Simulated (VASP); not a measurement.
# How strain moves the gap of LaZnSbO, part 3 of 6

How do the gap and the pressure of LaZnSbO answer to a change of volume or shape? All runs use LDA. Left out of this account: at least 1 further run (fields: a reference on another mesh). The start is a computed cell from the Materials Project.

VASP 6.6.1; LDA; plane waves and PAW (La, Zn, Sb, O).

Still holding for the runs below: The k-mesh is coarse for a metal. Spin-orbit coupling is off here; it can split and shift levels that hold much weight on La and Sb by tenths of an eV or more. The electron count would fill whole bands, but the bands touch or overlap. That can be a semimetal, a small gap that the functional closes or, with several bands partly filled, an ordinary metal.

So far. Step 2 (Bands, cell as listed): There is no gap at this level; the bands overlap by 0.06 eV. Semilocal levels underestimate gaps, so a small one may be lost here. Step 3 (Bands, volume times 1.04): There is no gap at this level; the bands overlap by 0.07 eV. Semilocal levels underestimate gaps, so a small one may be lost here. The pressure is -8.34 GPa.

## Step 4: Bands, volume times 1.08

The cell is expanded evenly, with fractional positions held.

The input, INCAR:

```
SYSTEM = LaZnSbO
PREC = Accurate
ENCUT = 520
EDIFF = 1E-06
NELM = 100
ISMEAR = -1
SIGMA = 0.05
LREAL = .FALSE.
ALGO = Normal
GGA = CA
NBANDS = 54
LASPH = .TRUE.
LORBIT = 11
LWAVE = .FALSE.
LCHARG = .FALSE.
KPAR = 8
```

The input, POSCAR:

```
LaZnSbO
1.0
    4.3566373875      0.0000000000      0.0000000000
    0.0000000000      4.3566373875      0.0000000000
    0.0000000000      0.0000000000      9.9172739690
La Zn Sb O
2 2 2 2
Direct
    0.0000000000      0.5000000000      0.8806920000
    0.5000000000      0.0000000000      0.1193080000
    0.0000000000      0.0000000000      0.5000000000
    0.5000000000      0.5000000000      0.5000000000
    0.5000000000      0.0000000000      0.6801500000
    0.0000000000      0.5000000000      0.3198500000
    0.5000000000      0.5000000000      0.0000000000
    0.0000000000      0.0000000000      0.0000000000
```

The input, KPOINTS:

```
Automatic mesh
0
Gamma
7 7 3
0 0 0
```

The input, KPOINTS_OPT:

```
Line mode
12
Line-mode
Reciprocal
  0.00000000   0.00000000   0.00000000 GAMMA
  0.00000000   0.50000000   0.00000000 X

  0.00000000   0.50000000   0.00000000 X
  0.50000000   0.50000000   0.00000000 M

  0.50000000   0.50000000   0.00000000 M
  0.00000000   0.00000000   0.00000000 GAMMA

  0.00000000   0.00000000   0.00000000 GAMMA
  0.00000000   0.00000000   0.50000000 Z

  0.00000000   0.00000000   0.50000000 Z
  0.00000000   0.50000000   0.50000000 R

  0.00000000   0.50000000   0.50000000 R
  0.50000000   0.50000000   0.50000000 A

  0.50000000   0.50000000   0.50000000 A
  0.00000000   0.00000000   0.50000000 Z

  0.00000000   0.50000000   0.00000000 X
  0.00000000   0.50000000   0.50000000 R

  0.50000000   0.50000000   0.00000000 M
  0.50000000   0.50000000   0.50000000 A
```

PAW data sets: La, Zn, Sb and O (LDA family, release 64).

Run with:

```
mpirun -np 8 vasp_std
```

What it wrote:

```text
[... set-up lines as in an earlier step ...]
 entering main loop
       N       E                     dE             d eps       ncg     rms          rms(c)
DAV:   1     0.652976668062E+03    0.65298E+03   -0.25082E+04  2166   0.168E+03
DAV:   2     0.123365828546E+03   -0.52961E+03   -0.45505E+03  2324   0.331E+02
DAV:   3    -0.362898699907E+02   -0.15966E+03   -0.14726E+03  2630   0.175E+02
DAV:   4    -0.547209412515E+02   -0.18431E+02   -0.17940E+02  3408   0.583E+01
DAV:   5    -0.557016255659E+02   -0.98068E+00   -0.97501E+00  3904   0.140E+01    0.135E+01
DAV:   6    -0.497483228475E+02    0.59533E+01   -0.35591E+01  3848   0.304E+01    0.778E+00
DAV:   7    -0.495316584905E+02    0.21666E+00   -0.41170E+00  3656   0.112E+01    0.382E+00
DAV:   8    -0.493984728913E+02    0.13319E+00   -0.71014E-01  3352   0.385E+00    0.969E-01
DAV:   9    -0.493832558292E+02    0.15217E-01   -0.11857E-01  4088   0.188E+00    0.323E-01
DAV:  10    -0.493844434137E+02   -0.11876E-02   -0.24520E-02  3376   0.772E-01    0.128E-01
DAV:  11    -0.493843109539E+02    0.13246E-03   -0.26279E-03  3944   0.286E-01    0.624E-02
DAV:  12    -0.493843644594E+02   -0.53506E-04   -0.61178E-04  3456   0.101E-01    0.423E-02
DAV:  13    -0.493843518785E+02    0.12581E-04   -0.19821E-04  3592   0.649E-02    0.838E-03
DAV:  14    -0.493843521848E+02   -0.30636E-06   -0.28436E-05  3080   0.238E-02    0.491E-03
DAV:  15    -0.493843518438E+02    0.34104E-06   -0.26799E-06  2016   0.970E-03
   1 F= -.49384352E+02 E0= -.49381502E+02  d E =-.569878E-02
 Start KPOINTS_OPT (optional k-point list driver)
k-point batch [1-20\108]
       N       E                     dE             ncg
DAV:   1     0.824552436831E+04   -0.15276E+05     2166
DAV:   2    -0.219118000061E+04   -0.10437E+05     2304
DAV:   3    -0.496173205007E+04   -0.27706E+04     2592
DAV:   4    -0.531199447902E+04   -0.35026E+03     3504
DAV:   5    -0.533341668350E+04   -0.21422E+02     4144
DAV:   6    -0.533467331821E+04   -0.12566E+01     3760
DAV:   7    -0.533474413484E+04   -0.70817E-01     4160
DAV:   8    -0.533474823512E+04   -0.41003E-02     3752
DAV:   9    -0.533474845544E+04   -0.22032E-03     4144
DAV:  10    -0.533474846844E+04   -0.13006E-04     2912
DAV:  11    -0.533474846927E+04   -0.82770E-06     1896
[...]
k-point batch [101-108\108]
       N       E                     dE             ncg
DAV:   1     0.244501193773E+05   -0.14457E+05      864
DAV:   2     0.203782248982E+05   -0.40719E+04      910
DAV:   3     0.192891111583E+05   -0.10891E+04     1068
DAV:   4     0.191488893374E+05   -0.14022E+03     1270
DAV:   5     0.191414755598E+05   -0.74138E+01     1600
DAV:   6     0.191410615469E+05   -0.41401E+00     1576
DAV:   7     0.191410416165E+05   -0.19930E-01     1592
DAV:   8     0.191410403229E+05   -0.12937E-02     1568
DAV:   9     0.191410402471E+05   -0.75816E-04     1608
DAV:  10     0.191410402433E+05   -0.37967E-05     1192
DAV:  11     0.191410402431E+05   -0.19322E-06      888
```

Run time: 84 s. Hardware: 8 MPI ranks of Intel Xeon 6975P-C (Granite Rapids), shared host; peak memory 4 GiB.

OUTCAR, selected parts (step 4):

```text
  LATTYP: Found a simple tetragonal cell.
 ALAT       =     4.3566373875
 C/A-ratio  =     2.2763597442

 Found     20 irreducible k-points:

   ENCUT  =  520.0 eV  38.22 Ry    6.18 a.u.   8.10  8.10 18.44*2*pi/ulx,y,z

   NELECT =      68.0000    total number of electrons

 E-fermi :   5.8105

 k-point     1 :       0.0000    0.0000    0.0000
  band No.  band energies     occupation
    ...
     31       4.0873      2.00000
     32       5.0706      2.00000
     33       5.6334      1.94364
     34       5.7768      1.32412
     35       5.7768      1.32412
     36       6.9774      0.00000
     37       7.2171      0.00000
     38       7.2225      0.00000
     39       7.3233      0.00000
     40       7.3268      0.00000
    ...

 k-point     2 :       0.1429    0.0000    0.0000
  band No.  band energies     occupation
    ...
     30       2.9981      2.00000
     31       4.2075      2.00000
     32       4.8510      2.00000
     33       4.9499      2.00000
     34       5.7604      1.46263
     35       6.2644      0.00023
     36       7.2366      0.00000
     37       7.2712      0.00000
     38       7.3733      0.00000
     39       7.4113      0.00000
    ...

  Total      -12.6921471    -12.6921471    -10.9915249      0.0000000      0.0000000     -0.0000000
  in kB     -108.0315330   -108.0315330    -93.5563763      0.0000000      0.0000000     -0.0000000
  external PRESSURE =    -103.2064808 kB  Pullay stress =       0.0000000 kB

  energy-cutoff  :      520.00
  volume of cell :      188.23
      direct lattice vectors                 reciprocal lattice vectors
     4.356637388  0.000000000  0.000000000     0.229534825  0.000000000  0.000000000
     0.000000000  4.356637388  0.000000000     0.000000000  0.229534825  0.000000000
     0.000000000  0.000000000  9.917273969     0.000000000  0.000000000  0.100834161

 POSITION                                       TOTAL-FORCE (eV/Angst)
 -----------------------------------------------------------------------------------
      0.00000      2.17832      8.73406        -0.000000      0.000000      1.145326
      2.17832      0.00000      1.18321        -0.000000     -0.000000     -1.145326
      0.00000      0.00000      4.95864        -0.000000      0.000000      0.000000
      2.17832      2.17832      4.95864        -0.000000     -0.000000      0.000000
      2.17832      0.00000      6.74523         0.000000     -0.000000     -0.616967
      0.00000      2.17832      3.17204        -0.000000      0.000000      0.616967
      2.17832      2.17832      0.00000        -0.000000     -0.000000      0.000000
      0.00000      0.00000      0.00000        -0.000000      0.000000      0.000000
 -----------------------------------------------------------------------------------
    total drift:                                0.000000      0.000000      0.000000

  FREE ENERGIE OF THE ION-ELECTRON SYSTEM (eV)
  ---------------------------------------------------
  free  energy   TOTEN  =       -49.3843518438 eV

  energy  without entropy=      -49.3786530625  energy(sigma->0) =      -49.38150245

 total charge
# of ion       s       p       d       f       tot
--------------------------------------------------
    1        2.024   5.653   0.562   0.213   8.453
    2        2.024   5.653   0.562   0.213   8.453
    3        0.560   0.366   9.747   0.000  10.673
    4        0.560   0.366   9.747   0.000  10.673
    5        1.145   1.327   0.016   0.000   2.488
    6        1.145   1.327   0.016   0.000   2.488
    7        1.552   3.387   0.000   0.000   4.940
    8        1.552   3.387   0.000   0.000   4.940
--------------------------------------------------
tot         10.563  21.466  20.651   0.427  53.107

[... 5 parts as in an earlier step ...]

[... 6 further parts left out ...]
```

This step gave:

```yaml
free_energy_toten: -49.38 eV
energy_at_zero_smearing: -49.38 eV
fermi_energy: 5.811 eV
pressure: -10.32 GPa
```

Electronic bands along the path, in eV, zero at the Fermi level; # counts the bands kept in this run:

| point | #19 | #20 | #21 | #22 | #23 | #24 | #25 | #26 |
| --- | --- | --- | --- | --- | --- | --- | --- | --- |
| Γ | -1.72 | -0.74 | -0.18 | -0.03 | -0.03 | 1.17 | 1.41 | 1.41 |
| 0.45 of the way | -1.57 | -1.43 | -1.07 | -0.09 | 0.74 | 1.33 | 1.51 | 1.62 |
| X | -1.89 | -1.89 | -0.60 | -0.60 | 1.25 | 1.25 | 1.45 | 1.45 |
| 0.55 of the way | -2.44 | -2.44 | -1.87 | -1.87 | 0.93 | 0.93 | 1.26 | 1.26 |
| M | -2.79 | -2.79 | -2.48 | -2.48 | 0.67 | 0.67 | 0.98 | 0.98 |
| 0.55 of the way | -2.74 | -1.60 | -1.42 | -1.30 | 1.23 | 1.46 | 1.46 | 1.63 |
| Γ | -1.72 | -0.74 | -0.18 | -0.03 | -0.03 | 1.17 | 1.41 | 1.41 |
| 0.55 of the way | -1.69 | -1.21 | -0.13 | -0.09 | -0.09 | 1.20 | 1.21 | 1.51 |
| Z | -1.66 | -1.57 | -0.14 | -0.14 | -0.10 | 1.10 | 1.25 | 1.51 |
| 0.45 of the way | -1.35 | -1.34 | -1.22 | -0.23 | 0.75 | 1.29 | 1.43 | 1.60 |
| R | -1.65 | -1.65 | -0.58 | -0.58 | 1.03 | 1.03 | 1.50 | 1.50 |
| 0.55 of the way | -2.49 | -2.49 | -1.99 | -1.99 | 1.05 | 1.05 | 1.43 | 1.43 |
| A | -2.83 | -2.83 | -2.40 | -2.40 | 0.74 | 0.74 | 1.28 | 1.28 |
| 0.45 of the way | -2.98 | -1.96 | -1.44 | -1.34 | 1.17 | 1.19 | 1.27 | 1.64 |
| Z | -1.66 | -1.57 | -0.14 | -0.14 | -0.10 | 1.10 | 1.25 | 1.51 |
| jump to X | -1.89 | -1.89 | -0.60 | -0.60 | 1.25 | 1.25 | 1.45 | 1.45 |
| 0.45 of the way | -1.79 | -1.79 | -0.59 | -0.59 | 1.16 | 1.16 | 1.47 | 1.47 |
| R | -1.65 | -1.65 | -0.58 | -0.58 | 1.03 | 1.03 | 1.50 | 1.50 |
| jump to M | -2.79 | -2.79 | -2.48 | -2.48 | 0.67 | 0.67 | 0.98 | 0.98 |
| 0.45 of the way | -2.81 | -2.81 | -2.45 | -2.45 | 0.70 | 0.70 | 1.09 | 1.09 |
| A | -2.83 | -2.83 | -2.40 | -2.40 | 0.74 | 0.74 | 1.28 | 1.28 |

Of the projections kept (La, Zn, Sb, O), the largest for each band there, as a share of the weight inside these atoms' spheres; weight between the spheres isn't counted:

| point | #19 | #20 | #21 | #22 | #23 | #24 | #25 | #26 |
| --- | --- | --- | --- | --- | --- | --- | --- | --- |
| Γ | Sb 0.59 | Sb 0.55 | Zn 0.87 | Sb 0.71 | Sb 0.71 | La 0.48 | La 0.94 | La 0.59 |
| X | Sb 0.58 | Sb 0.58 | Sb 0.64 | Sb 0.64 | La 0.58 | La 0.58 | La 0.88 | La 0.88 |
| M | Sb 0.55 | Sb 0.55 | Sb 0.51 | Sb 0.51 | La 0.47 | La 0.47 | La 0.61 | La 0.61 |
| Γ | Sb 0.59 | Sb 0.55 | Zn 0.87 | Sb 0.71 | Sb 0.71 | La 0.48 | La 0.94 | La 0.59 |
| Z | Sb 0.54 | Sb 0.65 | Sb 0.72 | Sb 0.72 | Zn 0.90 | La 0.93 | La 0.62 | La 1.00 |
| R | Sb 0.58 | Sb 0.58 | Sb 0.64 | Sb 0.64 | La 0.53 | La 0.53 | La 0.89 | La 0.89 |

Force by atom:

| atom | x (eV/Å) | y (eV/Å) | z (eV/Å) | size |
| --- | --- | --- | --- | --- |
| La1 | 0.00 | 0.00 | 1.15 | 1.15 |
| La2 | 0.00 | 0.00 | -1.15 | 1.15 |
| Zn3 | 0.00 | 0.00 | 0.00 | 0.00 |
| Zn4 | 0.00 | 0.00 | 0.00 | 0.00 |
| Sb5 | 0.00 | 0.00 | -0.62 | 0.62 |
| Sb6 | 0.00 | 0.00 | 0.62 | 0.62 |
| O7 | 0.00 | 0.00 | 0.00 | 0.00 |
| O8 | 0.00 | 0.00 | 0.00 | 0.00 |

There is no gap at this level; the bands overlap by 0.08 eV. Semilocal levels underestimate gaps, so a small one may be lost here. The pressure is -10.32 GPa.

[end of part 3 of 6]

[Lines on the potential files, build, host, timing and source positions are cut from VASP's logs without a mark.]

[Logs are printed without paths, hosts, clocks, repeated set-up lines and the standing remarks that a program may print on its own settings, such as how far it seeks lower states.]

[Hosts, paths, dates, database ids (printed as entryN), source tags and the programs' standing remarks are cut or masked in the printed files.]

[A measured line is paired with the nearest computed mode of its activity, which favours agreement.]

[In band tables of VASP the shares of atoms and orbitals are scaled to a sum of 1 inside the atoms' spheres.]
